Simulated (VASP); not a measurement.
# CaAg2Ge2 (I4/mmm) in VASP: single point with r2SCAN

Aim: the single point of CaAg2Ge2 with r2SCAN.

Program: VASP 6.6.1. These are calculated values, not measurements. Logs are shortened: lines on timing, memory, paths and dates and some standing lists are left out, and cuts for length are marked.

## 1. The cell of the first run

The structure is tetragonal, space group I4/mmm (No. 139). The conventional cell has a = 4.514 Å, b = 4.514 Å, c = 11.408 Å, α = 90.00°, β = 90.00°, γ = 90.00°. Ca (site symmetry 4/mmm) has 10 Ge at 3.43 to 4.45 Å and 8 Ag at 3.64 Å and 4 Ca at 4.51 Å within 4.6 Å. Within 3.7 Å of Ag (site symmetry -4m2) lie 4 Ge at 2.77 Å and 4 Ag at 3.19 Å and 4 Ca at 3.64 Å. Ge (site symmetry 4mm) has 1 Ge at 2.50 Å and 4 Ag at 2.77 Å and 4 Ca at 3.43 Å within 3.5 Å.

## 2. Single point, r2SCAN (equal strain along all axes, cell held: +4.5 %, then relaxed in part)

POSCAR

```
CaAg2Ge2
1.0
    4.5137131557      0.0000000000      0.0000000000
    0.0000000000      4.5137131557      0.0000000000
    0.0000000000      0.0000000000     11.4076211774
Ca Ag Ge
2 4 4
Direct
    0.0000000000      0.0000000000      0.0000000000
    0.5000000000      0.5000000000      0.5000000000
    0.0000000000      0.5000000000      0.2500000000
    0.5000000000      0.0000000000      0.2500000000
    0.5000000000      0.0000000000      0.7500000000
    0.0000000000      0.5000000000      0.7500000000
    0.0000000000      0.0000000000      0.3902128109
    0.5000000000      0.5000000000      0.1097871891
    0.5000000000      0.5000000000      0.8902128109
    0.0000000000      0.0000000000      0.6097871891
```

INCAR.step1

```
SYSTEM = CaAg2Ge2
PREC = Accurate
ENCUT = 520
ISMEAR = 0
SIGMA = 0.1
LREAL = .False.
LASPH = .True.
NELM = 60
NBANDS = 71
GGA = PE
ALGO = Normal
EDIFF = 1E-4
LWAVE = .True.
LCHARG = .False.
KPAR = 4
```

INCAR.step2

```
SYSTEM = CaAg2Ge2
PREC = Accurate
ENCUT = 520
EDIFF = 1E-7
ISMEAR = 0
SIGMA = 0.1
LREAL = .False.
LASPH = .True.
NELM = 60
ALGO = Normal
ISIF = 2
LWAVE = .False.
LCHARG = .True.
METAGGA = R2SCAN
LMIXTAU = .True.
LVHAR = .True.
NBANDS = 71
ISTART = 1
KPAR = 4
```

KPOINTS

```
regular mesh
0
Gamma
  8 8 4
  0 0 0
```

Potentials or basis: VASP PAW PBE potentials, release 64 (Ca_sv, Ag, Ge_d).

The run is started by

```sh
cat potpaw_PBE.64/Ca_sv/POTCAR potpaw_PBE.64/Ag/POTCAR potpaw_PBE.64/Ge_d/POTCAR > POTCAR
cp INCAR.step1 INCAR
mpirun -np 4 vasp_std > vasp.out
cp INCAR.step2 INCAR
mpirun -np 4 vasp_std > vasp.out
```

OUTCAR:

```text
SYSTEM = CaAg2Ge2
   PREC = Accurate
   ENCUT = 520
   EDIFF = 1E-7
   ISMEAR = 0
   LREAL = .False.
   LASPH = .True.
   NELM = 60
   ISIF = 2
   METAGGA = R2SCAN
   ISTART = 1

 ion  position               nearest neighbor table
   1  0.000  0.000  0.000-
   2  0.500  0.500  0.500-
   3  0.000  0.500  0.250-   7 2.77   8 2.77   7 2.77   8 2.77   4 3.19   4 3.19   4 3.19   4 3.19

   4  0.500  0.000  0.250-   7 2.77   8 2.77   8 2.77   7 2.77   3 3.19   3 3.19   3 3.19   3 3.19

   5  0.500  0.000  0.750-   9 2.77  10 2.77   9 2.77  10 2.77   6 3.19   6 3.19   6 3.19   6 3.19

   6  0.000  0.500  0.750-   9 2.77  10 2.77  10 2.77   9 2.77   5 3.19   5 3.19   5 3.19   5 3.19

   7  0.000  0.000  0.390-  10 2.50   4 2.77   3 2.77   3 2.77   4 2.77
   8  0.500  0.500  0.110-   9 2.50   4 2.77   3 2.77   4 2.77   3 2.77
   9  0.500  0.500  0.890-   8 2.50   6 2.77   5 2.77   5 2.77   6 2.77
  10  0.000  0.000  0.610-   7 2.50   6 2.77   5 2.77   6 2.77   5 2.77

  LATTYP: Found a simple tetragonal cell.
 ALAT       =     4.5137131557
 C/A-ratio  =     2.5273252384

  Lattice vectors:

 A1 = (   4.5137131557,   0.0000000000,   0.0000000000)
 A2 = (   0.0000000000,   4.5137131557,   0.0000000000)
 A3 = (   0.0000000000,   0.0000000000,  11.4076211774)

Analysis of symmetry for initial positions (statically):
=====================================================================
 Subroutine PRICEL returns following result:

  LATTYP: Found a body centered tetragonal cell.
 ALAT       =     4.5137131557
 C/A-ratio  =     2.5273252384

  Lattice vectors:

 A1 = (  -2.2568565779,   2.2568565779,   5.7038105887)
 A2 = (   2.2568565778,  -2.2568565779,   5.7038105887)
 A3 = (   2.2568565779,   2.2568565778,  -5.7038105887)

   2 primitive cells build up your supercell.

 Routine SETGRP: Setting up the symmetry group for a
 simple tetragonal supercell.

 Subroutine GETGRP returns: Found 16 space group operations
 (whereof 16 operations were pure point group operations)
 out of a pool of 16 trial point group operations.

The static configuration has the point symmetry D_4h.

Analysis of symmetry for dynamics (positions and initial velocities):
=====================================================================
 Subroutine PRICEL returns following result:

  LATTYP: Found a body centered tetragonal cell.
 ALAT       =     4.5137131557
 C/A-ratio  =     2.5273252384

  Lattice vectors:

 A1 = (  -2.2568565779,   2.2568565779,   5.7038105887)
 A2 = (   2.2568565778,  -2.2568565779,   5.7038105887)
 A3 = (   2.2568565779,   2.2568565778,  -5.7038105887)

   2 primitive cells build up your supercell.

 Routine SETGRP: Setting up the symmetry group for a
 simple tetragonal supercell.

 Subroutine GETGRP returns: Found 16 space group operations
 (whereof 16 operations were pure point group operations)
 out of a pool of 16 trial point group operations.

The dynamic configuration has the point symmetry D_4h.

 Subroutine INISYM returns: Found 16 space group operations
 (whereof 16 operations are pure point group operations),
 and found     2 'primitive' translations

----------------------------------------------------------------------------------------

                                     Primitive cell

  volume of cell :     116.2072

  direct lattice vectors                    reciprocal lattice vectors
    -2.256856578  2.256856578  5.703810589     0.000000000  0.221547087  0.087660695
     2.256856578 -2.256856578  5.703810589     0.221547087  0.000000000  0.087660695
     2.256856578  2.256856578 -5.703810589     0.221547087  0.221547087  0.000000000

  length of vectors
     6.536073627  6.536073627  6.536073627     0.238259332  0.238259332  0.313314895

  position of ions in fractional coordinates (direct lattice)
     0.000000000  0.000000000  0.000000000
     0.750000000  0.250000000  0.500000000
     0.250000000  0.750000000  0.500000000
     0.390212811  0.390212811  0.000000000
     0.609787189  0.609787189  0.000000000

  ion indices of the primitive-cell ions
   primitive index   ion index
                 1           1
                 2           3
                 3           4
                 4           7
                 5          10

----------------------------------------------------------------------------------------

 KPOINTS: regular mesh

Automatic generation of k-mesh.
 Grid dimensions read from file:
 generate k-points for:    8    8    4

 Generating k-lattice:

  Cartesian coordinates                     Fractional coordinates (reciprocal lattice)
     0.027693386  0.000000000  0.000000000     0.125000000  0.000000000  0.000000000
     0.000000000  0.027693386  0.000000000     0.000000000  0.125000000  0.000000000
     0.000000000  0.000000000  0.021915174     0.000000000  0.000000000  0.250000000

  Length of vectors
     0.027693386  0.027693386  0.021915174

  Shift w.r.t. Gamma in fractional coordinates (k-lattice)
     0.000000000  0.000000000  0.000000000

 Subroutine IBZKPT returns following result:
 ===========================================

 Found     45 irreducible k-points:

 Following reciprocal coordinates:
            Coordinates               Weight
  0.000000  0.000000  0.000000      1.000000
  0.125000  0.000000  0.000000      4.000000
  0.250000  0.000000  0.000000      4.000000
  0.375000  0.000000  0.000000      4.000000
  0.500000  0.000000  0.000000      2.000000
  0.125000  0.125000  0.000000      4.000000
[... 16 lines left out ...]
  0.375000  0.125000  0.250000     16.000000
  0.500000  0.125000  0.250000      8.000000
 [... further k-points ...]
   k-points           NKPTS =     45   k-points in BZ     NKDIM =     45   number of bands    NBANDS=     71
   number of dos      NEDOS =    301   number of ions     NIONS =     10
   total plane-waves  NPLWV = 116640
   dimension x,y,z NGX =    36 NGY =   36 NGZ =   90
   dimension x,y,z NGXF=    72 NGYF=   72 NGZF=  180
   ions per type =               2   4   4
   NGX,Y,Z   is equivalent  to a cutoff of  13.26, 13.26, 13.12 a.u.
   NGXF,Y,Z  is equivalent  to a cutoff of  26.52, 26.52, 26.23 a.u.
 SYSTEM =  CaAg2Ge2
   PREC   = accura    normal or accurate (medium, high low for compatibility)
   ISTART =      1    job   : 0-new  1-cont  2-samecut
   ICHARG =      0    charge: 1-file 2-atom 10-const
   ISPIN  =      1    spin polarized calculation?
   LNONCOLLINEAR =      F non collinear calculations
   LSORBIT =      F    spin-orbit coupling
   LASPH  =      T    aspherical Exc in radial PAW
   ENCUT  =  520.0 eV  38.22 Ry    6.18 a.u.   8.39  8.39 21.21*2*pi/ulx,y,z
   NELM   =     60;   NELMIN=  2; NELMDL=  0     # of ELM steps
   EDIFF  = 0.1E-06   stopping-criterion for ELM
   LREAL  =      F    real-space projection
   EDIFFG = 0.1E-05   stopping-criterion for IOM
   NSW    =      0    number of steps for IOM
   IBRION =     -1    ionic relax: 0-MD 1-quasi-New 2-CG
   NFREE  =      0    steps in history (QN), initial steepest desc. (CG)
   ISIF   =      2    stress and relaxation
   ISYM   =      2    0-nonsym 1-usesym 2-fastsym
   POTIM  = 0.5000    time-step for ionic-motion
   TEBEG  =    0.0;   TEEND  =   0.0 temperature during run
   PSTRESS=    0.0 pullay stress
   NELECT =     120.0000    total number of electrons
   NUPDOWN=      -1.0000    fix difference up-down
   EMIN   =  10.00;   EMAX   =-10.00  energy-range for DOS
   EFERMI =   0.00;   METHOD = LEGACY
   ISMEAR =     0;   SIGMA  =   0.10  broadening in eV -4-tet -1-fermi 0-gaus
   EFERMI_NEDOS =   21; number of points for ismear=-14 and -15
   IALGO  =     38    algorithm
   IMIX   =      4    mixing-type and parameters
     AMIX     =   0.40;   BMIX     =  1.00
     AMIX_MAG =   1.60;   BMIX_MAG =  1.00
  volume/ion in A,a.u.               =      23.24       156.84
  Fermi-wavevector in a.u.,A,eV,Ry     =   1.313351  2.481874 23.468576  1.724892
  Thomas-Fermi vector in A             =   2.443680
   LORBIT       =      0    0 simple, 1 ext, 2 COOP (PROOUT), +10 PAW based schemes
   METAGGA = R2SCAN    functional components
   LHFCALC =     F    Hartree Fock is set to
   AEXX    =    0.0000 exact exchange contribution
   IVDW    =     0    specifies the selected vdW correction
   LEPSILON=     F    determine dielectric tensor
   LRPA    =     F    only Hartree local field effects (RPA)
 non-spin polarized calculation
 Gauss-broadening in eV      SIGMA  =   0.10
  energy-cutoff  :      520.00
  volume of cell :      232.41
 maximum number of plane-waves:      6290
 NGX is ok and might be reduce to    36
   NGX = 17   NGY = 17   NGZ = 43

 number of electron     119.9999943 magnetization

 Free energy of the ion-electron system (eV)
  ---------------------------------------------------
  ext. energy  EPLUGINS =         0.00000000
  ---------------------------------------------------
  free energy    TOTEN  =      -157.51258305 eV

  energy without entropy =     -157.49260114  energy(sigma->0) =     -157.50259210

 E-fermi :   4.8605     XC(G=0): -10.8791

 val. band max:        4.8131691598   @ k =   0.3750   0.1250   0.5000
 cond. band min:       4.8621956527   @ k =   0.3750   0.1250   0.2500
 fundamental gap:      0.0490264928
 Fermi energy:         4.8605356431

 k-point     1 :       0.0000    0.0000    0.0000
  band No.  band energies     occupation
      1     -38.5615      2.00000
      2     -38.5615      2.00000
      3     -20.1349      2.00000
      4     -20.1347      2.00000
      5     -20.0583      2.00000
      6     -20.0583      2.00000
[... 63 lines left out ...]
     70       8.4020      0.00000
     71       8.5210      0.00000

 k-point     2 :       0.1250    0.0000    0.0000
  band No.  band energies     occupation
      1     -38.5614      2.00000
      2     -38.5614      2.00000
      3     -20.1348      2.00000
      4     -20.1347      2.00000
      5     -20.0583      2.00000
      6     -20.0582      2.00000
[... 1620 lines left out ...]
 k-point    24 :       0.5000    0.1250    0.2500
  band No.  band energies     occupation
      1     -38.5608      2.00000
      2     -38.5608      2.00000
      3     -20.1344      2.00000
      4     -20.1344      2.00000
      5     -20.0583      2.00000
      6     -20.0583      2.00000
[... 63 lines left out ...]
     70       8.7020      0.00000
     71       8.9823      0.00000

 [... further k-points ...]

------------------------ aborting loop because EDIFF is reached ----------------------------------------

  FORCE on cell =-STRESS in cart. coord.  units (eV):
  Direction    XX          YY          ZZ          XY          YZ          ZX
  --------------------------------------------------------------------------------------
  -------------------------------------------------------------------------------------
  Total       -9.7523831     -9.7523831    -11.2006133      0.0000000      0.0000000      0.0000000
  in kB      -67.2292605    -67.2292605    -77.2128145      0.0000000      0.0000000      0.0000000
  external PRESSURE =     -70.5571118 kB  Pullay stress =       0.0000000 kB

 VOLUME and BASIS-vectors are now :
 -----------------------------------------------------------------------------
  energy-cutoff  :      520.00
  volume of cell :      232.41
      direct lattice vectors                 reciprocal lattice vectors
     4.513713156  0.000000000  0.000000000     0.221547087  0.000000000  0.000000000
     0.000000000  4.513713156  0.000000000     0.000000000  0.221547087  0.000000000
     0.000000000  0.000000000 11.407621177     0.000000000  0.000000000  0.087660695

 POSITION                                       TOTAL-FORCE (eV/Angst)
 -----------------------------------------------------------------------------------
      0.00000      0.00000      0.00000        -0.000000      0.000000      0.000000
      2.25686      2.25686      5.70381        -0.000000     -0.000000      0.000000
      0.00000      2.25686      2.85191        -0.000000     -0.000000     -0.000000
      2.25686      0.00000      2.85191        -0.000000     -0.000000      0.000000
      2.25686      0.00000      8.55572         0.000000     -0.000000      0.000000
      0.00000      2.25686      8.55572         0.000000     -0.000000      0.000000
      0.00000      0.00000      4.45140        -0.000000      0.000000     -0.031302
      2.25686      2.25686      1.25241         0.000000      0.000000      0.031302
      2.25686      2.25686     10.15521        -0.000000     -0.000000     -0.031302
      0.00000      0.00000      6.95622         0.000000      0.000000      0.031302
 -----------------------------------------------------------------------------------
    total drift:                                0.000000      0.000000      0.000000

  FREE ENERGIE OF THE ION-ELECTRON SYSTEM (eV)
  ---------------------------------------------------
  free  energy   TOTEN  =      -157.5125830522 eV

  energy  without entropy=     -157.4926011450  energy(sigma->0) =     -157.50259210
```

Wall time 20 min (4 MPI ranks of Intel Xeon Platinum 8259CL at 2.50GHz (Skylake/Cascade Lake), shared host); peak memory 0.8 GiB.

What came out:

| Quantity | Value |
| --- | --- |
| Free energy | -157.5126 eV |
| Pressure | -7.1 GPa |
| Largest force | 0.031 eV/Å |
| Band gap on the k mesh | zero (bands 60 and 61 overlap by 2.71 eV) |

Forces in eV/Å, atoms in the order of the input:
```
Ca   0.000  0.000  0.000
Ca   0.000  0.000  0.000
Ag   0.000  0.000  0.000
Ag   0.000  0.000  0.000
Ag   0.000  0.000  0.000
Ag   0.000  0.000  0.000
Ge   0.000  0.000 -0.031
Ge   0.000  0.000  0.031
Ge   0.000  0.000 -0.031
Ge   0.000  0.000  0.031
```

Stress tensor (GPa, compression positive):
```
-6.72  0.00  0.00
 0.00 -6.72  0.00
 0.00  0.00 -7.72
```

Levels at points of the mesh, in eV from the Fermi level:
| k point | band 56 | band 57 | band 58 | band 59 | band 60 | band 61 | band 62 | band 63 | band 64 | band 65 |
| --- | --- | --- | --- | --- | --- | --- | --- | --- | --- | --- |
| (0.00, 0.00, 0.00) | -0.37 | -0.37 | -0.30 | 0.45 | 0.45 | 1.05 | 1.32 | 1.44 | 1.93 | 2.25 |
| (0.50, 0.00, 0.00) | -1.73 | -1.21 | -1.21 | -0.48 | -0.48 | 1.81 | 1.81 | 2.80 | 2.80 | 2.94 |
| (0.50, 0.50, 0.00) | -2.38 | -2.38 | -2.38 | -1.89 | -1.89 | -0.75 | -0.75 | 1.79 | 1.79 | 2.80 |
| (0.00, 0.00, 0.50) | -0.97 | -0.97 | -0.97 | 1.37 | 1.37 | 1.47 | 1.47 | 1.47 | 1.47 | 2.00 |
| (0.50, 0.00, 0.50) | -2.92 | -0.49 | -0.49 | 0.22 | 0.22 | 1.44 | 1.44 | 1.92 | 1.92 | 2.89 |
| (0.50, 0.50, 0.50) | -2.47 | -2.25 | -2.25 | -1.34 | -1.34 | -1.34 | -1.34 | 1.14 | 1.14 | 3.97 |

Caveat: the cell differs from its parent crystal (equal strain along all axes, cell held: +4.5 %, then relaxed in part); the cell stands under tension; the PAW data sets were made with another functional, which shifts forces and pressure a little.

The gap in the log of VASP goes by the Fermi energy; the results here count the filled bands.